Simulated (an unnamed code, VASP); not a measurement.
# Cross-check of HfN between VASP and the unnamed code, part 2 of 2

Wanted: the spread between two codes on one cell, functional and k mesh. The cell is taken from a series of runs on this material, whose earlier steps may have relaxed, scaled, displaced or heated it; both programs get it as it stands.

VASP 6.6.1 and the unnamed code.

So far: The structure; the unnamed code: zone-centre phonons, LDA.

### 3. VASP: zone-centre phonons, LDA

Level of this step: LDA; plane waves and PAW (N, Hf_pv) (VASP).

The same cell, functional (in two slightly different forms), mesh and smearing now go to VASP, with its own data sets.

Lines of VASP's logs that name or quote its potential files are left out.

INCAR reads:

```
SYSTEM = HfN
PREC = Accurate
ENCUT = 600
EDIFF = 1E-08
NELM = 120
ISMEAR = 1
SIGMA = 0.2
LREAL = .FALSE.
ALGO = Normal
GGA = CA
NBANDS = 13
LASPH = .TRUE.
LORBIT = 11
LWAVE = .FALSE.
LCHARG = .FALSE.
ISIF = 2
IBRION = 8
GGA_COMPAT = .FALSE.
KPAR = 2
```

POSCAR reads:

```
HfN
1.0
    0.0000000000      2.1893878699      2.2487095774
    2.1893878699      0.0000000000      2.2487095774
    2.1893878699      2.1893878699      0.0000000000
N Hf
1 1
Direct
    0.5000000000      0.5000000000      0.5000000000
    0.0000000000      0.0000000000      0.0000000000
```

KPOINTS reads:

```
Automatic mesh
0
Gamma
16 16 16
0 0 0
```

The projector-augmented-wave data sets are N and Hf_pv (LDA family, release 64).

Launch:

```sh
$ mpirun -np 2 vasp_std
```

Numbers of over 12 decimals in the logs are rounded to 6 here.

Output:

```text
[banner, memory and clock lines left out]
running    2 mpi-ranks, on    1 nodes
 distrk:  each k-point on    1 cores,    2 groups
 distr:  one band on    1 cores,    1 groups

 POSCAR found type information on POSCAR N Hf
 POSCAR found :  2 types and       2 ions
 LDA part: xc-table for (Slater(with rela. corr.)+CA(PZ))
 , standard interpolation
 POSCAR, INCAR and KPOINTS ok, starting setup
 FFT: planning ... GRIDC
 FFT: planning ... GRID_SOFT
 FFT: planning ... GRID
 WAVECAR not read
 entering main loop
       N       E                     dE             d eps       ncg     rms          rms(c)
DAV:   1     0.405000749110E+02    0.40500E+02   -0.87083E+03  9114   0.123E+03
DAV:   2    -0.248020751231E+02   -0.65302E+02   -0.61100E+02 11597   0.254E+02
DAV:   3    -0.268220838175E+02   -0.20200E+01   -0.20064E+01 10999   0.357E+01
DAV:   4    -0.268307512180E+02   -0.86674E-02   -0.86654E-02 10118   0.267E+00
DAV:   5    -0.268308148802E+02   -0.63662E-04   -0.63662E-04 10727   0.190E-01    0.576E+01
DAV:   6    -0.239528203892E+02    0.28780E+01   -0.93647E+00  9869   0.242E+01    0.480E+01
DAV:   7    -0.238621961715E+02    0.90624E-01   -0.46813E-01 10229   0.563E+00    0.283E+01
DAV:   8    -0.238351477858E+02    0.27048E-01   -0.83162E-02 10959   0.258E+00    0.500E+00
DAV:   9    -0.238311416279E+02    0.40062E-02   -0.15572E-02 10374   0.963E-01    0.190E+00
DAV:  10    -0.238308733957E+02    0.26823E-03   -0.14639E-03 10754   0.353E-01    0.293E-01
DAV:  11    -0.238308406486E+02    0.32747E-04   -0.11254E-04 10502   0.104E-01    0.165E-02
DAV:  12    -0.238308408614E+02   -0.21284E-06   -0.62957E-06 11154   0.230E-02    0.296E-03
DAV:  13    -0.238308408414E+02    0.20085E-07   -0.63107E-08 10658   0.246E-03    0.605E-03
DAV:  14    -0.238308408391E+02    0.22892E-08   -0.79535E-09  6492   0.831E-04
   1 F= -.23830841E+02 E0= -.23830771E+02  d E =-.209989E-03
 Linear response reoptimize wavefunctions to high precision
DAV:   1    -0.238308408387E+02    0.36152E-09   -0.12635E-09  7758   0.333E-04
DAV:   2    -0.238308408387E+02   -0.13188E-10   -0.14521E-10  4957   0.102E-04
 Linear response DOF=           4
 Linear response progress:
  Degree of freedom:   1/  4
       N       E                     dE             d eps       ncg     rms          rms(c)
RMM:   1    -0.232092578651E+00   -0.23209E+00    0.15881E-01 34768   0.304E+00
RMM:   2    -0.228889778294E+00    0.32028E-02   -0.41531E-03 25444   0.473E-01    0.752E-01
RMM:   3    -0.229807486084E+00   -0.91771E-03   -0.61596E-04 22723   0.156E-01    0.414E-01
RMM:   4    -0.231391523212E+00   -0.15840E-02   -0.48916E-04 22643   0.140E-01    0.524E-02
RMM:   5    -0.231348777432E+00    0.42746E-04   -0.13315E-05 27268   0.278E-02    0.198E-02
RMM:   6    -0.231310397800E+00    0.38380E-04   -0.68657E-07 27308   0.586E-03    0.125E-02
RMM:   7    -0.231301636013E+00    0.87618E-05   -0.70266E-08 27859   0.215E-03    0.567E-03
RMM:   8    -0.231300941522E+00    0.69449E-06    0.31249E-09 29970   0.383E-04    0.160E-03
RMM:   9    -0.231302609469E+00   -0.16679E-05   -0.41933E-09 29255   0.139E-04    0.388E-05
RMM:  10    -0.231302630222E+00   -0.20754E-07    0.25050E-08 30971   0.215E-05    0.118E-04
RMM:  11    -0.231302584090E+00    0.46132E-07   -0.98173E-09 29403   0.801E-06    0.104E-05
RMM:  12    -0.231302597057E+00   -0.12967E-07   -0.95931E-09 26366   0.283E-06    0.322E-06
RMM:  13    -0.231302596679E+00    0.37760E-09   -0.33697E-09 18039   0.157E-06    0.858E-07
 first order change of Fermi-energy   0.13135E-03
 force on displaced ion       1 direction 1 : -16.110   0.000   0.000
 Linear response progress:
  Degree of freedom:   2/  4
       N       E                     dE             d eps       ncg     rms          rms(c)
RMM:   1    -0.228555245672E+00   -0.22856E+00    0.16655E-01 19543   0.297E+00
RMM:   2    -0.227160791081E+00    0.13945E-02   -0.33771E-03 14292   0.443E-01    0.572E-01
RMM:   3    -0.228059201403E+00   -0.89841E-03   -0.52115E-04 12659   0.149E-01    0.314E-01
RMM:   4    -0.229549140342E+00   -0.14899E-02   -0.44489E-04 12610   0.134E-01    0.457E-02
RMM:   5    -0.229511581386E+00    0.37559E-04   -0.38576E-06 15363   0.264E-02    0.164E-02
RMM:   6    -0.229483971262E+00    0.27610E-04    0.37168E-07 15323   0.473E-03    0.107E-02
RMM:   7    -0.229476624957E+00    0.73463E-05    0.25450E-07 15661   0.176E-03    0.503E-03
RMM:   8    -0.229477874821E+00   -0.12499E-05    0.89508E-08 16782   0.355E-04    0.895E-04
RMM:   9    -0.229479009488E+00   -0.11347E-05    0.22299E-08 16198   0.106E-04    0.122E-04
RMM:  10    -0.229479045913E+00   -0.36426E-07    0.43390E-08 17733   0.203E-05    0.755E-05
RMM:  11    -0.229479018880E+00    0.27033E-07    0.14116E-08 15637   0.541E-06    0.104E-05
RMM:  12    -0.229479027342E+00   -0.84619E-08   -0.10894E-08 14463   0.263E-06    0.599E-06
 first order change of Fermi-energy   0.24217E-03
 force on displaced ion       1 direction 3 :   0.000   0.000 -11.619
 Linear response progress:
  Degree of freedom:   3/  4
       N       E                     dE             d eps       ncg     rms          rms(c)
RMM:   1    -0.205102333215E+00   -0.20510E+00    0.35500E+00 18710   0.113E+01
RMM:   2    -0.200483574570E+00    0.46188E-02   -0.25983E-02 24623   0.117E+00    0.735E-01
RMM:   3    -0.199935883549E+00    0.54769E-03   -0.65669E-04 29588   0.133E-01    0.397E-01
RMM:   4    -0.199409291748E+00    0.52659E-03   -0.88580E-05 32396   0.609E-02    0.156E-01
RMM:   5    -0.199173830202E+00    0.23546E-03   -0.13966E-05 34674   0.230E-02    0.187E-02
RMM:   6    -0.199190426092E+00   -0.16596E-04   -0.46734E-07 31862   0.110E-02    0.133E-02
RMM:   7    -0.199191002136E+00   -0.57604E-06    0.11988E-06 34803   0.225E-03    0.102E-02
RMM:   8    -0.199190985439E+00    0.16697E-07   -0.48096E-06 35905   0.670E-04    0.273E-03
RMM:   9    -0.199190933171E+00    0.52268E-07   -0.37314E-06 36006   0.282E-04    0.433E-04
RMM:  10    -0.199191082948E+00   -0.14978E-06   -0.23251E-06 36198   0.903E-05    0.127E-04
RMM:  11    -0.199191135909E+00   -0.52961E-07   -0.10617E-06 36407   0.370E-05    0.358E-05
RMM:  12    -0.199191148638E+00   -0.12729E-07   -0.53831E-07 34436   0.175E-05    0.259E-05
RMM:  13    -0.199191160050E+00   -0.11413E-07   -0.27637E-07 27810   0.906E-06    0.695E-06
RMM:  14    -0.199191160439E+00   -0.38806E-09   -0.14591E-07 24619   0.549E-06    0.106E-05
RMM:  15    -0.199191164153E+00   -0.37143E-08   -0.77815E-08 23643   0.367E-06    0.518E-06
 first order change of Fermi-energy  -0.10375E-03
 force on displaced ion       2 direction 1 : -16.106   0.000   0.000
 Linear response progress:
  Degree of freedom:   4/  4
       N       E                     dE             d eps       ncg     rms          rms(c)
RMM:   1    -0.205417898581E+00   -0.20542E+00    0.34105E+00 10708   0.111E+01
RMM:   2    -0.202954979758E+00    0.24629E-02   -0.25001E-02 13903   0.115E+00    0.579E-01
RMM:   3    -0.202548250791E+00    0.40673E-03   -0.59593E-04 16553   0.122E-01    0.298E-01
RMM:   4    -0.202151009097E+00    0.39724E-03   -0.55076E-05 17977   0.459E-02    0.137E-01
RMM:   5    -0.201907912403E+00    0.24310E-03   -0.10662E-05 18756   0.212E-02    0.134E-02
RMM:   6    -0.201918981530E+00   -0.11069E-04    0.79803E-07 17999   0.821E-03    0.895E-03
RMM:   7    -0.201919706638E+00   -0.72511E-06    0.24037E-06 19436   0.178E-03    0.711E-03
RMM:   8    -0.201919188918E+00    0.51772E-06   -0.22346E-06 19714   0.535E-04    0.171E-03
RMM:   9    -0.201919003032E+00    0.18589E-06   -0.24874E-06 20237   0.200E-04    0.249E-04
RMM:  10    -0.201919084957E+00   -0.81926E-07   -0.16122E-06 20188   0.681E-05    0.754E-05
RMM:  11    -0.201919110974E+00   -0.26017E-07   -0.84343E-07 19711   0.280E-05    0.142E-05
RMM:  12    -0.201919114133E+00   -0.31589E-08   -0.44774E-07 18106   0.136E-05    0.163E-05
RMM:  13    -0.201919116549E+00   -0.24166E-08   -0.24019E-07 13904   0.710E-06    0.956E-06
RMM:  14    -0.201919117802E+00   -0.12525E-08   -0.13181E-07 12849   0.433E-06    0.705E-06
RMM:  15    -0.201919118124E+00   -0.32203E-09   -0.73880E-08 12243   0.297E-06    0.114E-06
 first order change of Fermi-energy  -0.14716E-03
 force on displaced ion       2 direction 3 :   0.000   0.000 -11.618
 Linear response finished
```

Parts of OUTCAR (step 3):

```text
ion  position               nearest neighbor table
   1  0.500  0.500  0.500-   2 2.19   2 2.19   2 2.19   2 2.19   2 2.25   2 2.25
   2  0.000  0.000  0.000-   1 2.19   1 2.19   1 2.19   1 2.19   1 2.25   1 2.25

  LATTYP: Found a body centered tetragonal cell.
 ALAT       =     3.0962620189
 C/A-ratio  =     1.4525318359

 Subroutine GETGRP returns: Found 16 space group operations
 (whereof 16 operations were pure point group operations)

The static configuration has the point symmetry D_4h.

 Found    349 irreducible k-points:

   k-points           NKPTS =    349   k-points in BZ     NKDIM =    349   number of bands    NBANDS=     13

   dimension x,y,z NGX =    28 NGY =   28 NGZ =   28
   dimension x,y,z NGXF=    56 NGYF=   56 NGZF=   56

   ENCUT  =  600.0 eV  44.10 Ry    6.64 a.u.   6.27  6.27  6.18*2*pi/ulx,y,z

   NELECT =      15.0000    total number of electrons

 k-points in reciprocal lattice and weights: Automatic mesh
   0.00000000  0.00000000  0.00000000       0.000
   0.06250000  0.00000000  0.00000000       0.002
   0.12500000  0.00000000  0.00000000       0.002
   0.18750000  0.00000000  0.00000000       0.002
   0.25000000  0.00000000  0.00000000       0.002
   0.31250000  0.00000000  0.00000000       0.002
   0.37500000  0.00000000  0.00000000       0.002
   0.43750000  0.00000000  0.00000000       0.002
   0.50000000  0.00000000  0.00000000       0.001
[...]
-0.31250000  0.18750000  0.50000000       0.001
  -0.25000000  0.25000000  0.50000000       0.000

 average (electrostatic) potential at core
       1 -60.7322       2 -34.0657

  Total        2.1631300      2.1631300     -0.1760275      0.0000000      0.0000000     -0.0000000
  in kB      160.7623797    160.7623797    -13.0822433      0.0000000      0.0000000     -0.0000000
  external PRESSURE =     102.8141720 kB  Pullay stress =       0.0000000 kB

  energy-cutoff  :      600.00
  volume of cell :       21.56
      direct lattice vectors                 reciprocal lattice vectors
     0.000000000  2.189387870  2.248709577    -0.228374336  0.228374336  0.222349745
     2.189387870  0.000000000  2.248709577     0.228374336 -0.228374336  0.222349745
     2.189387870  2.189387870  0.000000000     0.228374336  0.228374336 -0.222349745

 POSITION                                       TOTAL-FORCE (eV/Angst)
 -----------------------------------------------------------------------------------
      2.18939      2.18939      2.24871         0.000000     -0.000000      0.000000
      0.00000      0.00000      0.00000        -0.000000      0.000000      0.000000
 -----------------------------------------------------------------------------------
    total drift:                                0.000000      0.000000      0.000000

 Eigenvectors and eigenvalues of the dynamical matrix
 ----------------------------------------------------

   1 f  =   17.414567 THz   109.418953 2PiTHz  580.887434 cm-1    72.020830 meV
             X         Y         Z           dx          dy          dz
      2.189388  2.189388  2.248710     0.000000    0.962954    0.000000
      0.000000  0.000000  0.000000     0.000000   -0.269665    0.000000

   2 f  =   17.414567 THz   109.418953 2PiTHz  580.887434 cm-1    72.020830 meV
             X         Y         Z           dx          dy          dz
      2.189388  2.189388  2.248710     0.962954    0.000000    0.000000
      0.000000  0.000000  0.000000    -0.269665    0.000000    0.000000

   3 f  =   14.789346 THz    92.924205 2PiTHz  493.319498 cm-1    61.163795 meV
             X         Y         Z           dx          dy          dz
      2.189388  2.189388  2.248710     0.000000    0.000000    0.962948
      0.000000  0.000000  0.000000     0.000000    0.000000   -0.269687

   4 f/i=    0.000136 THz     0.000854 2PiTHz    0.004535 cm-1     0.000562 meV
             X         Y         Z           dx          dy          dz
      2.189388  2.189388  2.248710     0.000000    0.000000   -0.269687
      0.000000  0.000000  0.000000     0.000000    0.000000   -0.962948

   5 f/i=    0.000555 THz     0.003487 2PiTHz    0.018514 cm-1     0.002296 meV
             X         Y         Z           dx          dy          dz
      2.189388  2.189388  2.248710    -0.269665    0.000000    0.000000
      0.000000  0.000000  0.000000    -0.962954    0.000000    0.000000

   6 f/i=    0.000555 THz     0.003487 2PiTHz    0.018514 cm-1     0.002296 meV
             X         Y         Z           dx          dy          dz
      2.189388  2.189388  2.248710     0.000000   -0.269665    0.000000
      0.000000  0.000000  0.000000     0.000000   -0.962954    0.000000

 ELASTIC MODULI CONTR FROM IONIC RELAXATION (kBar)
 Direction    XX          YY          ZZ          XY          YZ          ZX
 --------------------------------------------------------------------------------
 XX           0.0000      0.0000      0.0000      0.0000      0.0000      0.0000
 YY           0.0000      0.0000      0.0000      0.0000      0.0000      0.0000
 ZZ           0.0000      0.0000      0.0000      0.0000      0.0000      0.0000
 XY           0.0000      0.0000      0.0000      0.0000      0.0000      0.0000
 YZ           0.0000      0.0000      0.0000      0.0000      0.0000      0.0000
 ZX           0.0000      0.0000      0.0000      0.0000      0.0000      0.0000
 --------------------------------------------------------------------------------
```

### 4. Differences

Known differences besides the potentials themselves: the two LDA forms differ slightly; the data sets hold 31 valence electrons in the unnamed code (on its PAW soft_1 files) and 15 in VASP; the cutoff is 420 eV in the unnamed code and 600 eV in VASP; VASP's log shows a relativistic correction to its local exchange, the unnamed code's none. Total energies have different zeros and are not compared.

Compared:

| quantity | unnamed code | VASP | difference |
| --- | --- | --- | --- |
| optical mode 1 (cm⁻¹) | 489.3 | 493.3 | -0.82 % |
| optical mode 2 to 3 (cm⁻¹) | 576.2 | 580.9 | -0.81 % |

Modes are paired by rising frequency, not by their patterns, so a pair may set unlike modes beside each other; they are those without the splitting of longitudinal modes.

### 5. What came out

- r.m.s. difference of the optical zone-centre modes, each program's sorted by frequency (zone-centre phonons, LDA): 4.5 cm⁻¹
- difference in optical mode 1 (zone-centre phonons, LDA): -0.8 %

What this shows: The r.m.s. difference of the optical zone-centre modes, each program's sorted by frequency is 4.5 cm⁻¹ (zone-centre phonons, LDA). The data sets hold unlike numbers of valence electrons (31 in the unnamed code and 15 in VASP), so part of the differences may come from the potentials. Among the rows given in per cent, the largest difference of the zone-centre phonons, LDA pair is in optical mode 1, -0.8 %. How closely two codes agree says nothing of how well the functional describes the real material.

[Lines on the potential files, build, host, timing and source positions are cut from VASP's logs without a mark.]

[Logs are printed without paths, hosts, clocks, repeated set-up lines and the standing remarks that a program may print on its own settings, such as how far it seeks lower states.]

[Hosts, paths, dates, database ids (printed as entryN), source tags and the programs' standing remarks are cut or masked in the printed files.]

[VASP runs that did not converge can be left out without a line of their own.]
